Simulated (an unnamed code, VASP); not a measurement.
# Cross-check of NaI between VASP and the unnamed code, part 2 of 2

One calculation is typed for both programs; each brings its own data sets. How far apart do they land? The cell is taken from a series of runs on this material, whose earlier steps may have relaxed, scaled, displaced or heated it; both programs get it as it stands.

VASP 6.6.1 and the unnamed code.

So far. Step 2 (VASP: single point, PBE, spin-orbit coupling): The run ends at a pressure of 0.46 GPa.

**3. The unnamed code: single point, PBE, spin-orbit coupling**

Level of this step: the unnamed code beside VASP: Kohn-Sham DFT, plane waves, PBE, spin-orbit coupling (unnamed code).

The unnamed code runs on its fully relativistic PAW (standard-fr) files.

The same cell, functional and mesh now go to the unnamed code, which takes its cutoff from its data sets.

File input.yaml:

```yaml
crystal:
  lattice:
    - [0.0, 3.2364, 3.2364]
    - [3.2364, 0.0, 3.2364]
    - [3.2364, 3.2364, 0.0]
  atoms:
    - { symbol: I, position: [0.5, 0.5, 0.5] }
    - { symbol: Na, position: [0.0, 0.0, 0.0] }
kpoints:
  mp_grid: { grid: [6, 6, 6] }
scf:
  occupations: { method: fixed }
hamiltonian:
  xc: pbe
  pseudopotentials: { kind: paw_fr }
magnetization:
  noncollinear: true
  spin_orbit: true
output:
  optics:
    e_range: [0, 20]
    de: 0.05
    sigma: 0.1
    nscf_kmesh: { grid: [8, 8, 8] }
    bands: { spectra_wanted_up_to: 20 }
```

The run is started by

```
> dft run input.yaml --threads 4 --pin off --max-ram 8192MiB --backend cpu --events-out ev --progress --plain --runs-dir out
```

Numbers of over 12 decimals in the logs are rounded to 6 here.

Output:

```text
Engine: dft, aarch64-unknown-linux-gnu
Pseudopotentials: kind: paw_fr
Pseudopotential: I, paw_fr, valence charge 17, recommended cutoff 420 eV (normal), I.paw#standard-fr
Pseudopotential: Na, paw_fr, valence charge 9, recommended cutoff 420 eV (normal), Na.paw#standard-fr
Functional definition: PBE
  parameter kappa = 0.804
  parameter beta = 0.066725
  exchange = pbe_x(kappa = kappa, mu = beta*pi^2/3)
  correlation = pbe_c(beta = beta)
non-collinear run that drives no moment, with spin-orbit: no starting moment large enough to seed its density (crystal.atoms[].spin), no starting occupations that ask for one, no magnetisation constraint and no magnetic field, so the semilocal B_xc is pinned to zero
Crystal: 2 atoms, lattice volume = 67.798 Å³
Basis set: ecut = 420 eV, 1363 PW (Γ)
Bands: 34, of which v1, the nominal top of the filled ones, is band 26 counted from 1 (25 counted from 0)
Symmetry: 48 space group operations + 48 with time reversal
Magnetic group: BNS 225.117 (UNI 1619), of the structure as read, at distance tolerance 4.1e-5 Å
k-points: 16 of 216
Projection manifold: j_resolved (fully-relativistic pseudo-atomic orbitals)
Non-local potential: I, projectors of the file, l = 0: 2, l = 1: 4, l = 2: 4, l = 3: 4
Non-local potential: Na, projectors of the file, l = 0: 3, l = 1: 4, l = 2: 2
PAW form: soft (Blöchl's): semilocal exchange-correlation on the pseudo side does not see the compensation charge
PAW one-centre angular grid: I, 590 points (default); XC on 96 Gauss nodes
PAW one-centre angular grid: Na, 110 points (default); XC on 185 of its mesh's 2595 points in the sphere
Initial density: superposition of atomic densities (chi_scale 0.1, normalization cell, long waves kept (reshape's long-wave potential 0.00 eV rms))
Initial wavefunctions: pseudopotential atomic-orbital guess
Functional: x = pbe(κ = 0.804, μ = 0.219515), c = pbe(β = 0.066725)
SCF iter   1: F=—  HF=-9006.037569 eV  |F-HF|=—  |Δ(HF+E_count)|=         —  Δρ=5.62e-2  dr2=2.13e0  dr2_m=0.00e0 (ungated)  ethr=3.10e-3  |M|=0.00e0 ∫|m|=0.00e0 μB  |m|>n=0.0e0 m-floor=0.0e0 τ_xc=0.0e0  β_m=0.30  ⟨swp⟩=10.3  Hψ=1309  notcnv=0  defer=66
preconditioner: auto → none  [insulator: Δε(μ)=2.228 eV  Ē_g=10.486 eV  n_scr=14 (ndim 8)  ℏωp=12.8 eV  f_vac=0.008  ε∞_Penn≈2.5]
SCF iter   2: F=—  HF=-9005.167460 eV  |F-HF|=—  |Δ(HF+E_count)|=   8.70e-1  Δρ=2.75e-2  dr2=4.90e-1  dr2_m=0.00e0 (ungated)  ethr=3.10e-3  |M|=0.00e0 ∫|m|=0.00e0 μB  |m|>n=0.0e0 m-floor=0.0e0 τ_xc=0.0e0  β_m=0.42  ⟨swp⟩=3.4  Hψ=533  notcnv=0  defer=62
SCF iter   3: F=—  HF=-9004.940460 eV  |F-HF|=—  |Δ(HF+E_count)|=   2.27e-1  Δρ=5.49e-3  dr2=1.98e-2  dr2_m=0.00e0 (ungated)  ethr=1.88e-3  |M|=0.00e0 ∫|m|=0.00e0 μB  |m|>n=0.0e0 m-floor=0.0e0 τ_xc=0.0e0  β_m=0.61  ⟨swp⟩=3.6  Hψ=494  notcnv=0  defer=62
SCF iter   4: F=—  HF=-9004.937956 eV  |F-HF|=—  |Δ(HF+E_count)|=   2.50e-3  Δρ=1.26e-3  dr2=1.24e-3  dr2_m=0.00e0 (ungated)  ethr=7.61e-5  |M|=0.00e0 ∫|m|=0.00e0 μB  |m|>n=0.0e0 m-floor=0.0e0 τ_xc=0.0e0  β_m=0.59  ⟨swp⟩=4.1  Hψ=555  notcnv=0  defer=68
SCF iter   5: F=—  HF=-9004.938052 eV  |F-HF|=—  |Δ(HF+E_count)|=   9.65e-5  Δρ=2.79e-4  dr2=4.78e-5  dr2_m=0.00e0 (ungated)  ethr=4.79e-6  |M|=0.00e0 ∫|m|=0.00e0 μB  |m|>n=0.0e0 m-floor=0.0e0 τ_xc=0.0e0  β_m=0.79  ⟨swp⟩=2.9  Hψ=422  notcnv=0  defer=66
SCF iter   6: F=—  HF=-9004.938088 eV  |F-HF|=—  |Δ(HF+E_count)|=   3.52e-5  Δρ=2.67e-5  dr2=6.73e-7  dr2_m=0.00e0 (ungated)  ethr=1.84e-7  |M|=0.00e0 ∫|m|=0.00e0 μB  |m|>n=0.0e0 m-floor=0.0e0 τ_xc=0.0e0  β_m=0.83  ⟨swp⟩=2.2  Hψ=350  notcnv=0  defer=66
SCF iter   7: F=—  HF=-9004.938090 eV  |F-HF|=—  |Δ(HF+E_count)|=   2.65e-6  Δρ=3.43e-6  dr2=5.49e-9  dr2_m=0.00e0 (ungated)  ethr=2.59e-9  |M|=0.00e0 ∫|m|=0.00e0 μB  |m|>n=0.0e0 m-floor=0.0e0 τ_xc=0.0e0  β_m=0.91  ⟨swp⟩=2.0  Hψ=382  notcnv=0  defer=64
SCF iter   8: F=—  HF=-9004.938090 eV  |F-HF|=—  |Δ(HF+E_count)|=   1.16e-8  Δρ=9.18e-7  dr2=3.55e-10  dr2_m=0.00e0 (ungated)  ethr=2.11e-11  |M|=0.00e0 ∫|m|=0.00e0 μB  |m|>n=0.0e0 m-floor=0.0e0 τ_xc=0.0e0  β_m=0.85  ⟨swp⟩=2.1  Hψ=444  notcnv=0  defer=64
SCF iter   9: F=-9004.938090 eV  HF=-9004.938090 eV  |F-HF|=7.28e-12  |Δ(HF+E_count)|=  1.18e-10  Δρ=9.09e-8  dr2=7.53e-12  dr2_m=0.00e0 (ungated)  ethr=1.00e-12  |M|=0.00e0 ∫|m|=0.00e0 μB  |m|>n=0.0e0 m-floor=0.0e0 τ_xc=0.0e0  ⟨swp⟩=14.9  Hψ=1872  notcnv=0
SCF 1 converged in 9 iterations: F = -9004.938090 eV  dr2 = 7.53e-12
  greatest PAW one-centre occupation: 0.999 electrons in one spin orbital (limit 2), on the Na atom at site 1 (counted from 0), in its partial waves of l = 0
NSCF: frozen V_eff on 29 k-points
output.optics: what the bands over the 85 summed would add to eps1, eps2 and the energy-loss function is held between a lower and an upper bound (6 Lanczos steps). eps1, eps2 and their loss function (loss_summed_bands) are given on every row as the summed bands alone make them. Along an axis, on a row where the two bounds hold the loss function to about 1 % of the greater of itself and 0.5 % of |1/eps|, its cell (loss_completed) is given, with the completed eps1 and eps2 that it is formed of (a cell that is left empty reads nan in the table and null in the record). The two bounds hold it so along every axis on all 401 rows up to 20.000 eV. [rest of the remark cut]
SCF converged after 9 iterations
Magnetization: |M| = 0.0000 μB,  M = (+0.0000, +0.0000, +0.0000) μB
Absolute magnetization: 0.0000 μB (∫|m|)
  site 0: m = (+0.0000, +0.0000, +0.0000) μB, |m| = 0.0000 μB  (R = 1.34 Å)
  site 1: m = (+0.0000, +0.0000, +0.0000) μB, |m| = 0.0000 μB  (R = 1.34 Å)
Free energy (F): -9004.938090 eV
Harris-Foulkes:  -9004.938090 eV  (|F-HF|=7.28e-12)
Internal energy: -9004.938090 eV  (E = F + TS)
E sigma→0 (E₀):  -9004.938090 eV
Fermi energy:    3.371020 eV
--- Per-component energies (eV) ---
  E_band       = -613.983825
  E_kinetic    = 310.067798
  E_local      = -3351.136893  (includes V_loc(G=0)·N_el)
  E_nonlocal   = 25.791920
  E_hartree    = 1519.524232
  E_xc         = -167.428321
  E_vxc        = -179.131332  (∫ρ·V_xc dr)
  E_paw        = -5083.906667  (= ΣΔE_a)
  E_vpaw       = -458.623575  (= ΣTr[D̂ρ^β])
  E_aug_tail   = -0.000042  (compensation charges beyond the density's cutoff)
  E_ewald      = -2257.850118
  E_smearing   = -0.000000  (= −TS)
  E_closure    = -0.000000  (closes the sum)
  Σ components = -9004.938090   (vs F -9004.938090, Δ=0.00e0)
--- Band table (eV; the first three rows and the last of 16) ---
  k-point 0: bands = [... 22 lower, 3.3710, 3.3710, 3.3710, 3.3710, 6.6780, 6.6780, 10.9836, 10.9836, ... 4 higher]
  k-point 1: bands = [... 22 lower, 2.9031, 2.9031, 3.2906, 3.2906, 7.4918, 7.4918, 10.4979, 10.4979, ... 4 higher]
  k-point 2: bands = [... 22 lower, 2.5620, 2.5620, 3.1415, 3.1415, 8.1407, 8.1407, 10.7459, 10.7459, ... 4 higher]
  k-point 15: bands = [... 22 lower, 1.9343, 1.9343, 2.3288, 2.3288, 8.3911, 8.3911, 9.5429, 9.5429, ... 4 higher]
```

The job ended after 52 s (4 threads of Arm Neoverse V2, shared host; peak memory 1.4 GiB).

**4. Side by side**

Known differences besides the potentials themselves: spin-orbit coupling enters by fully relativistic files in the unnamed code and inside the spheres in VASP; fixed occupations in the unnamed code, narrow Gaussian smearing in VASP; the data sets hold 26 valence electrons in the unnamed code (on its fully relativistic PAW (standard-fr) files) and 14 in VASP; the cutoff is 420 eV in the unnamed code and 520 eV in VASP. Total energies have different zeros and are not compared.

Both answers:

```tsv
quantity	unnamed code	VASP	difference
gap on the k mesh (eV)	3.307	3.306	+0.001
```

A gap on the mesh is an upper bound, since the band edges may lie between its points.

**5. Summary of results**

```json
{
 "difference in gap on the k mesh (single point, PBE, spin-orbit coupling)": "0.0013 eV"
}
```

The difference in gap on the k mesh is 0.0013 eV (single point, PBE, spin-orbit coupling), within the 0.08 eV picked in this series as the mark of a large difference. The data sets hold unlike numbers of valence electrons (26 in the unnamed code and 14 in VASP), so part of the differences may come from the potentials. Such differences can come from data sets, numerical settings and the points named under the comparisons, not from the functional's error against experiment.

[Lines on the potential files, build, host, timing and source positions are cut from VASP's logs without a mark.]

[Logs are printed without paths, hosts, clocks, repeated set-up lines and the standing remarks that a program may print on its own settings, such as how far it seeks lower states.]

[Hosts, paths, dates, database ids (printed as entryN), source tags and the programs' standing remarks are cut or masked in the printed files.]

[VASP runs that did not converge can be left out without a line of their own.]
